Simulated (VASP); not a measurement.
# Li (Im-3m) in VASP: a series of runs

The runs below take Li through single point, with PBE.

All numbers are computed with VASP 6.6.1; they aren't measurements. Logs are shortened: lines on timing, memory, paths and dates and some standing lists are left out, and cuts for length are marked.

### 1 The undisturbed crystal

Symmetry: Im-3m, No. 229, cubic system. Conventional cell: a = 3.500 Å, b = 3.500 Å, c = 3.500 Å, α = 90.00°, β = 90.00°, γ = 90.00°. Li (site symmetry m-3m) has 8 Li at 3.03 Å as nearest neighbours.

### 2 Single point, PBE (volume scaled by 1.04)

INCAR reads:

```
SYSTEM = Li
  ALGO = Normal
  EDIFF = 1E-7
  ENCUT = 520
  GGA = PE
  ISIF = 2
  ISMEAR = -1
  LASPH = .True.
  LCHARG = .False.
  LREAL = .False.
  LWAVE = .False.
  NBANDS = 8
  NELM = 100
  PREC = Accurate
  SIGMA = 0.08
```

KPOINTS reads:

```
k-points
0
Gamma
  15 15 15
  0 0 0
```

POSCAR reads:

```
Li
1.0
   -1.7730289567      1.7730289567      1.7730289567
    1.7730289567     -1.7730289567      1.7730289567
    1.7730289567      1.7730289567     -1.7730289567
Li
1
Direct
    0.0000000000      0.0000000000      0.0000000000
```

Potentials or basis: VASP PAW PBE potentials, release 64 (Li_sv).

Started as:

```
cat potpaw_PBE.64/Li_sv/POTCAR > POTCAR
mpirun -np 1 vasp_std > vasp.out
```

OUTCAR:

```text
SYSTEM = Li
   EDIFF = 1E-7
   ENCUT = 520
   GGA = PE
   ISIF = 2
   ISMEAR = -1
   LASPH = .True.
   LREAL = .False.
   NELM = 100
   PREC = Accurate

 ion  position               nearest neighbor table
   1  0.000  0.000  0.000-

  LATTYP: Found a body centered cubic cell.
 ALAT       =     3.5460579134

  Lattice vectors:

 A1 = (  -1.7730289567,   1.7730289567,   1.7730289567)
 A2 = (   1.7730289567,  -1.7730289567,   1.7730289567)
 A3 = (   1.7730289567,   1.7730289567,  -1.7730289567)

Analysis of symmetry for initial positions (statically):
=====================================================================
 Subroutine PRICEL returns:
 Original cell was already a primitive cell.

 Routine SETGRP: Setting up the symmetry group for a
 body centered cubic supercell.

 Subroutine GETGRP returns: Found 48 space group operations
 (whereof 48 operations were pure point group operations)
 out of a pool of 48 trial point group operations.

The static configuration has the point symmetry O_h .

Analysis of symmetry for dynamics (positions and initial velocities):
=====================================================================
 Subroutine PRICEL returns:
 Original cell was already a primitive cell.

 Routine SETGRP: Setting up the symmetry group for a
 body centered cubic supercell.

 Subroutine GETGRP returns: Found 48 space group operations
 (whereof 48 operations were pure point group operations)
 out of a pool of 48 trial point group operations.

The dynamic configuration has the point symmetry O_h .

 Subroutine INISYM returns: Found 48 space group operations
 (whereof 48 operations are pure point group operations),
 and found     1 'primitive' translations

----------------------------------------------------------------------------------------

                                     Primitive cell

  volume of cell :      22.2950

  direct lattice vectors                    reciprocal lattice vectors
    -1.773028957  1.773028957  1.773028957     0.000000000  0.282003291  0.282003291
     1.773028957 -1.773028957  1.773028957     0.282003291  0.000000000  0.282003291
     1.773028957  1.773028957 -1.773028957     0.282003291  0.282003291  0.000000000

  length of vectors
     3.070976236  3.070976236  3.070976236     0.398812878  0.398812878  0.398812878

  position of ions in fractional coordinates (direct lattice)
     0.000000000  0.000000000  0.000000000

  ion indices of the primitive-cell ions
[... 70 lines left out ...]
   LSORBIT =      F    spin-orbit coupling
   LASPH  =      T    aspherical Exc in radial PAW
   ENCUT  =  520.0 eV  38.22 Ry    6.18 a.u.   5.71  5.71  5.71*2*pi/ulx,y,z
   NELM   =    100;   NELMIN=  2; NELMDL= -5     # of ELM steps
   EDIFF  = 0.1E-06   stopping-criterion for ELM
   LREAL  =      F    real-space projection
   EDIFFG = 0.1E-05   stopping-criterion for IOM
   NSW    =      0    number of steps for IOM
   IBRION =     -1    ionic relax: 0-MD 1-quasi-New 2-CG
   NFREE  =      0    steps in history (QN), initial steepest desc. (CG)
   ISIF   =      2    stress and relaxation
   ISYM   =      2    0-nonsym 1-usesym 2-fastsym
   POTIM  = 0.5000    time-step for ionic-motion
   TEBEG  =    0.0;   TEEND  =   0.0 temperature during run
   PSTRESS=    0.0 pullay stress
   NELECT =       3.0000    total number of electrons
   NUPDOWN=      -1.0000    fix difference up-down
   EMIN   =  10.00;   EMAX   =-10.00  energy-range for DOS
   EFERMI =   0.00;   METHOD = LEGACY
   ISMEAR =    -1;   SIGMA  =   0.08  broadening in eV -4-tet -1-fermi 0-gaus
   EFERMI_NEDOS =   21; number of points for ismear=-14 and -15
   IALGO  =     38    algorithm
   IMIX   =      4    mixing-type and parameters
     AMIX     =   0.40;   BMIX     =  1.00
     AMIX_MAG =   1.60;   BMIX_MAG =  1.00
  volume/ion in A,a.u.               =      22.30       150.45
  Fermi-wavevector in a.u.,A,eV,Ry     =   0.838905  1.585300  9.575257  0.703762
  Thomas-Fermi vector in A             =   1.953036
   LORBIT       =      0    0 simple, 1 ext, 2 COOP (PROOUT), +10 PAW based schemes
   GGA     = PE    functional components
   LHFCALC =     F    Hartree Fock is set to
   AEXX    =    0.0000 exact exchange contribution
   IVDW    =     0    specifies the selected vdW correction
   LEPSILON=     F    determine dielectric tensor
   LRPA    =     F    only Hartree local field effects (RPA)
 non-spin polarized calculation
  energy-cutoff  :      520.00
  volume of cell :       22.30
 maximum number of plane-waves:       618
   NGX = 11   NGY = 11   NGZ = 11

 number of electron       2.9999998 magnetization

 Free energy of the ion-electron system (eV)
  ---------------------------------------------------
  ext. energy  EPLUGINS =         0.00000000
  ---------------------------------------------------
  free energy    TOTEN  =        -1.90193004 eV

  energy without entropy =       -1.89076036  energy(sigma->0) =       -1.89634520

 E-fermi :   0.3960     XC(G=0):  -6.8167

 val. band max:        0.3280156851   @ k =  -0.3333   0.3333   0.2667
 cond. band min:       0.4120791519   @ k =   0.2000   0.2000   0.1333
 fundamental gap:      0.0840634668
 Fermi energy:         0.3959542133

 k-point     1 :       0.0000    0.0000    0.0000
  band No.  band energies     occupation
      1     -46.3255      2.00000
      2      -3.0637      2.00000
      3      14.0095      0.00000
      4      14.0095      0.00000
      5      14.0096      0.00000
      6      18.5911      0.00000
      7      18.5911      0.00000
      8      18.5911      0.00000
[... 243 lines left out ...]
 k-point    24 :       0.4000    0.2000    0.0000
  band No.  band energies     occupation
      1     -46.3113      2.00000
      2       1.3406      0.00001
      3       3.3870      0.00000
      4       7.1779      0.00000
      5      10.3846      0.00000
      6      16.5262      0.00000
      7      18.1689      0.00000
      8      20.2788      0.00000

 [... further k-points ...]
[... 5 lines left out ...]
  --------------------------------------------------------------------------------------
  -------------------------------------------------------------------------------------
  Total       -0.1642997     -0.1642997     -0.1642997      0.0000000      0.0000000     -0.0000000
  in kB      -11.8070073    -11.8070073    -11.8070073      0.0000000      0.0000000     -0.0000000
  external PRESSURE =     -11.8070073 kB  Pullay stress =       0.0000000 kB

 VOLUME and BASIS-vectors are now :
 -----------------------------------------------------------------------------
  energy-cutoff  :      520.00
  volume of cell :       22.30
      direct lattice vectors                 reciprocal lattice vectors
    -1.773028957  1.773028957  1.773028957     0.000000000  0.282003291  0.282003291
     1.773028957 -1.773028957  1.773028957     0.282003291  0.000000000  0.282003291
     1.773028957  1.773028957 -1.773028957     0.282003291  0.282003291  0.000000000

 POSITION                                       TOTAL-FORCE (eV/Angst)
 -----------------------------------------------------------------------------------
      0.00000      0.00000      0.00000        -0.000000      0.000000      0.000000
 -----------------------------------------------------------------------------------
    total drift:                               -0.000000      0.000000     -0.000000

  FREE ENERGIE OF THE ION-ELECTRON SYSTEM (eV)
  ---------------------------------------------------
  free  energy   TOTEN  =        -1.9019300363 eV

  energy  without entropy=       -1.8907603638  energy(sigma->0) =       -1.89634520
```

It took 13 s on 1 thread of Intel Xeon 6975P-C, shared host; peak memory 0.14 GiB.

What came out:

```yaml
Free_energy: -1.9019 eV
Band_gap_on_the_k_mesh: none (metal or under the smearing width)
```

Caveat: the cutoff is under 1.25 times the usual one of these potentials, so pressure, stress and relaxed cells hold a basis-set (Pulay) error.

### 3 Single point, PBE (volume scaled by 1.02)

INCAR reads:

```
SYSTEM = Li
  PREC = Accurate
  ENCUT = 520
  EDIFF = 1E-6
  ISMEAR = -1
  SIGMA = 0.08
  LREAL = .FALSE.
  LASPH = .TRUE.
  NELM = 80
  ALGO = Normal
  ISIF = 2
  LWAVE = .FALSE.
  LCHARG = .FALSE.
  GGA = PE
  NBANDS = 8
```

KPOINTS reads:

```
regular mesh
0
G
  15 15 15
  0 0 0
```

POSCAR reads:

```
Li
1.0
   -1.7615897417      1.7615897417      1.7615897417
    1.7615897417     -1.7615897417      1.7615897417
    1.7615897417      1.7615897417     -1.7615897417
Li
1
Direct
    0.0000000000      0.0000000000      0.0000000000
```

Potentials or basis: VASP PAW PBE potentials, release 64 (Li_sv).

Started as:

```
cat potpaw_PBE.64/Li_sv/POTCAR > POTCAR
mpirun -np 1 vasp_std > vasp.out
```

OUTCAR:

```text
SYSTEM = Li
   PREC = Accurate
   ENCUT = 520
   EDIFF = 1E-6
   ISMEAR = -1
   LREAL = .FALSE.
   LASPH = .TRUE.
   NELM = 80
   ISIF = 2
   GGA = PE

 ion  position               nearest neighbor table
   1  0.000  0.000  0.000-

  LATTYP: Found a body centered cubic cell.
 ALAT       =     3.5231794834

  Lattice vectors:

 A1 = (  -1.7615897417,   1.7615897417,   1.7615897417)
 A2 = (   1.7615897417,  -1.7615897417,   1.7615897417)
 A3 = (   1.7615897417,   1.7615897417,  -1.7615897417)

Analysis of symmetry for initial positions (statically):
=====================================================================
 Subroutine PRICEL returns:
 Original cell was already a primitive cell.

 Routine SETGRP: Setting up the symmetry group for a
 body centered cubic supercell.

 Subroutine GETGRP returns: Found 48 space group operations
 (whereof 48 operations were pure point group operations)
 out of a pool of 48 trial point group operations.

The static configuration has the point symmetry O_h .

Analysis of symmetry for dynamics (positions and initial velocities):
=====================================================================
 Subroutine PRICEL returns:
 Original cell was already a primitive cell.

 Routine SETGRP: Setting up the symmetry group for a
 body centered cubic supercell.

 Subroutine GETGRP returns: Found 48 space group operations
 (whereof 48 operations were pure point group operations)
 out of a pool of 48 trial point group operations.

The dynamic configuration has the point symmetry O_h .

 Subroutine INISYM returns: Found 48 space group operations
 (whereof 48 operations are pure point group operations),
 and found     1 'primitive' translations

----------------------------------------------------------------------------------------

                                     Primitive cell

  volume of cell :      21.8662

  direct lattice vectors                    reciprocal lattice vectors
    -1.761589742  1.761589742  1.761589742     0.000000000  0.283834532  0.283834532
     1.761589742 -1.761589742  1.761589742     0.283834532  0.000000000  0.283834532
     1.761589742  1.761589742 -1.761589742     0.283834532  0.283834532  0.000000000

  length of vectors
     3.051162935  3.051162935  3.051162935     0.401402645  0.401402645  0.401402645

  position of ions in fractional coordinates (direct lattice)
     0.000000000  0.000000000  0.000000000

  ion indices of the primitive-cell ions
   primitive index   ion index
                 1           1

----------------------------------------------------------------------------------------

 KPOINTS: regular mesh

Automatic generation of k-mesh.
 Grid dimensions read from file:
 generate k-points for:   15   15   15

 Generating k-lattice:

  Cartesian coordinates                     Fractional coordinates (reciprocal lattice)
     0.000000000  0.018922302  0.018922302     0.066666667  0.000000000  0.000000000
     0.018922302  0.000000000  0.018922302     0.000000000  0.066666667  0.000000000
     0.018922302  0.018922302  0.000000000     0.000000000  0.000000000  0.066666667

  Length of vectors
     0.026760176  0.026760176  0.026760176

  Shift w.r.t. Gamma in fractional coordinates (k-lattice)
     0.000000000  0.000000000  0.000000000

 Subroutine IBZKPT returns following result:
 ===========================================

 Found    120 irreducible k-points:

 Following reciprocal coordinates:
            Coordinates               Weight
  0.000000  0.000000  0.000000      1.000000
  0.066667  0.000000  0.000000     12.000000
  0.133333  0.000000  0.000000     12.000000
  0.200000  0.000000  0.000000     12.000000
  0.266667  0.000000  0.000000     12.000000
  0.333333  0.000000  0.000000     12.000000
[... 16 lines left out ...]
  0.333333  0.200000  0.000000     48.000000
  0.400000  0.200000  0.000000     24.000000
 [... further k-points ...]
   k-points           NKPTS =    120   k-points in BZ     NKDIM =    120   number of bands    NBANDS=      8
   number of dos      NEDOS =    301   number of ions     NIONS =      1
   total plane-waves  NPLWV =  13824
   dimension x,y,z NGX =    24 NGY =   24 NGZ =   24
   dimension x,y,z NGXF=    48 NGYF=   48 NGZF=   48
   ions per type =               1
   NGX,Y,Z   is equivalent  to a cutoff of  13.08, 13.08, 13.08 a.u.
   NGXF,Y,Z  is equivalent  to a cutoff of  26.15, 26.15, 26.15 a.u.
 SYSTEM =  Li
   PREC   = accura    normal or accurate (medium, high low for compatibility)
   ISTART =      0    job   : 0-new  1-cont  2-samecut
   ICHARG =      2    charge: 1-file 2-atom 10-const
   ISPIN  =      1    spin polarized calculation?
   LNONCOLLINEAR =      F non collinear calculations
   LSORBIT =      F    spin-orbit coupling
   LASPH  =      T    aspherical Exc in radial PAW
   ENCUT  =  520.0 eV  38.22 Ry    6.18 a.u.   5.67  5.67  5.67*2*pi/ulx,y,z
   NELM   =     80;   NELMIN=  2; NELMDL= -5     # of ELM steps
   EDIFF  = 0.1E-05   stopping-criterion for ELM
   LREAL  =      F    real-space projection
   EDIFFG = 0.1E-04   stopping-criterion for IOM
   NSW    =      0    number of steps for IOM
   IBRION =     -1    ionic relax: 0-MD 1-quasi-New 2-CG
   NFREE  =      0    steps in history (QN), initial steepest desc. (CG)
   ISIF   =      2    stress and relaxation
   ISYM   =      2    0-nonsym 1-usesym 2-fastsym
   POTIM  = 0.5000    time-step for ionic-motion
   TEBEG  =    0.0;   TEEND  =   0.0 temperature during run
   PSTRESS=    0.0 pullay stress
   NELECT =       3.0000    total number of electrons
   NUPDOWN=      -1.0000    fix difference up-down
   EMIN   =  10.00;   EMAX   =-10.00  energy-range for DOS
   EFERMI =   0.00;   METHOD = LEGACY
   ISMEAR =    -1;   SIGMA  =   0.08  broadening in eV -4-tet -1-fermi 0-gaus
   EFERMI_NEDOS =   21; number of points for ismear=-14 and -15
   IALGO  =     38    algorithm
   IMIX   =      4    mixing-type and parameters
     AMIX     =   0.40;   BMIX     =  1.00
     AMIX_MAG =   1.60;   BMIX_MAG =  1.00
  volume/ion in A,a.u.               =      21.87       147.56
  Fermi-wavevector in a.u.,A,eV,Ry     =   0.844353  1.595595  9.700018  0.712931
  Thomas-Fermi vector in A             =   1.959367
   LORBIT       =      0    0 simple, 1 ext, 2 COOP (PROOUT), +10 PAW based schemes
   GGA     = PE    functional components
   LHFCALC =     F    Hartree Fock is set to
   AEXX    =    0.0000 exact exchange contribution
   IVDW    =     0    specifies the selected vdW correction
   LEPSILON=     F    determine dielectric tensor
   LRPA    =     F    only Hartree local field effects (RPA)
 non-spin polarized calculation
  energy-cutoff  :      520.00
  volume of cell :       21.87
 maximum number of plane-waves:       603
   NGX = 11   NGY = 11   NGZ = 11

 number of electron       2.9999993 magnetization

 Free energy of the ion-electron system (eV)
  ---------------------------------------------------
  ext. energy  EPLUGINS =         0.00000000
  ---------------------------------------------------
  free energy    TOTEN  =        -1.90457174 eV

  energy without entropy =       -1.89346557  energy(sigma->0) =       -1.89901866

 E-fermi :   0.4476     XC(G=0):  -6.8622

 val. band max:        0.3819335004   @ k =  -0.3333   0.3333   0.2667
 cond. band min:       0.4647035058   @ k =   0.2000   0.2000   0.1333
 fundamental gap:      0.0827700053
 Fermi energy:         0.4475581715

 k-point     1 :       0.0000    0.0000    0.0000
  band No.  band energies     occupation
      1     -46.2389      2.00000
      2      -3.0394      2.00000
      3      14.2522      0.00000
      4      14.2522      0.00000
      5      14.2522      0.00000
      6      18.8712      0.00000
      7      18.8714      0.00000
      8      18.8714      0.00000

 k-point     2 :       0.0667    0.0000    0.0000
  band No.  band energies     occupation
      1     -46.2383      2.00000
      2      -2.9575      2.00000
      3      13.7140      0.00000
      4      13.8574      0.00000
      5      14.1160      0.00000
      6      17.6846      0.00000
      7      17.8766      0.00000
      8      19.0783      0.00000
[... 221 lines left out ...]
 k-point    23 :       0.3333    0.2000    0.0000
  band No.  band energies     occupation
      1     -46.2240      2.00000
      2       0.8506      0.01289
      3       4.2019      0.00000
      4       7.4431      0.00000
      5      10.6499      0.00000
      6      16.7931      0.00000
      7      18.1151      0.00000
      8      20.9680      0.00000

 k-point    24 :       0.4000    0.2000    0.0000
  band No.  band energies     occupation
      1     -46.2234      2.00000
      2       1.3964      0.00001
      3       3.4851      0.00000
      4       7.3337      0.00000
      5      10.5730      0.00000
      6      16.7952      0.00000
      7      18.4560      0.00000
      8      20.5836      0.00000

 [... further k-points ...]
[... 5 lines left out ...]
  --------------------------------------------------------------------------------------
  -------------------------------------------------------------------------------------
  Total       -0.1341825     -0.1341825     -0.1341825      0.0000000      0.0000000      0.0000000
  in kB       -9.8317791     -9.8317791     -9.8317791      0.0000000      0.0000000      0.0000000
  external PRESSURE =      -9.8317791 kB  Pullay stress =       0.0000000 kB

 VOLUME and BASIS-vectors are now :
 -----------------------------------------------------------------------------
  energy-cutoff  :      520.00
  volume of cell :       21.87
      direct lattice vectors                 reciprocal lattice vectors
    -1.761589742  1.761589742  1.761589742     0.000000000  0.283834532  0.283834532
     1.761589742 -1.761589742  1.761589742     0.283834532  0.000000000  0.283834532
     1.761589742  1.761589742 -1.761589742     0.283834532  0.283834532  0.000000000

 POSITION                                       TOTAL-FORCE (eV/Angst)
 -----------------------------------------------------------------------------------
      0.00000      0.00000      0.00000        -0.000000      0.000000     -0.000000
 -----------------------------------------------------------------------------------
    total drift:                                0.000000      0.000000      0.000000

  FREE ENERGIE OF THE ION-ELECTRON SYSTEM (eV)
  ---------------------------------------------------
  free  energy   TOTEN  =        -1.9045717443 eV

  energy  without entropy=       -1.8934655694  energy(sigma->0) =       -1.89901866
```

OSZICAR:

```text
N       E                     dE             d eps       ncg     rms          rms(c)
DAV:   1    -0.969137898190E-01   -0.96914E-01   -0.71714E+02  1936   0.267E+02
DAV:   2    -0.187399727439E+01   -0.17771E+01   -0.17395E+01  2824   0.345E+01
DAV:   3    -0.190608817621E+01   -0.32091E-01   -0.32054E-01  2248   0.320E+00
DAV:   4    -0.190633525810E+01   -0.24708E-03   -0.24708E-03  2872   0.297E-01
DAV:   5    -0.190633630290E+01   -0.10448E-05   -0.10448E-05  2336   0.135E-02    0.261E-01
DAV:   6    -0.190516649940E+01    0.11698E-02   -0.27298E-04  3096   0.712E-02    0.148E-01
DAV:   7    -0.190457112306E+01    0.59538E-03   -0.63565E-04  3104   0.101E-01    0.264E-02
DAV:   8    -0.190457174428E+01   -0.62122E-06   -0.73713E-06  2168   0.193E-02
   1 F= -.19045717E+01 E0= -.18990187E+01  d E =-.111062E-01
```

It used 7.1 s of CPU time on 1 thread of Intel Xeon 6975P-C, on a shared host, which was overloaded at the time.

Results:

* Free energy: -1.9046 eV
* Band gap on the k mesh: none (metal or under the smearing width)

Levels at points of the mesh, in eV from the Fermi level:
```tsv
k point	band 1	band 2	band 3	band 4	band 5
(0.00, 0.00, 0.00)	-46.69	-3.49	13.80	13.80	13.80
```

Caveat: the cutoff is under 1.25 times the usual one of these potentials, so pressure, stress and relaxed cells hold a basis-set (Pulay) error.

(Continued in part 2 of 2.)
